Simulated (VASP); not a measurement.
Shape and ions are relaxed at each volume.

Energy against volume of CdSe (wurtzite). Level of theory: TPSS meta-GGA, VASP's PBE PAW potentials (set 64) (plane waves; VASP 6.6.1).

```
V (Å³/atom)  E (eV/atom)
-----------  -----------
28.006         -10.94294
28.900         -10.95586
29.793         -10.95980
30.687         -10.95617
31.581         -10.94616
```

### Question
Fit a third-order Birch-Murnaghan equation of state.

### Answer

```
Property                                          Value
---------------------------------------  --------------
volume per atom                          29.79 Å^3/atom
bulk modulus                                   45.2 GPa
pressure derivative of the bulk modulus            4.67
```

Measured: bulk modulus 53.4 GPa (computed value off by -15.4 %), as given by Michael Grünwald et al., The Journal of Chemical Physics (2012), arXiv:1201.2992. The calculation is for a static lattice, while the measured bulk modulus holds thermal and zero-point effects, which are part of the difference.

The compound is CdSe in the wurtzite structure. It was relaxed first, which changed the volume by +6 %.
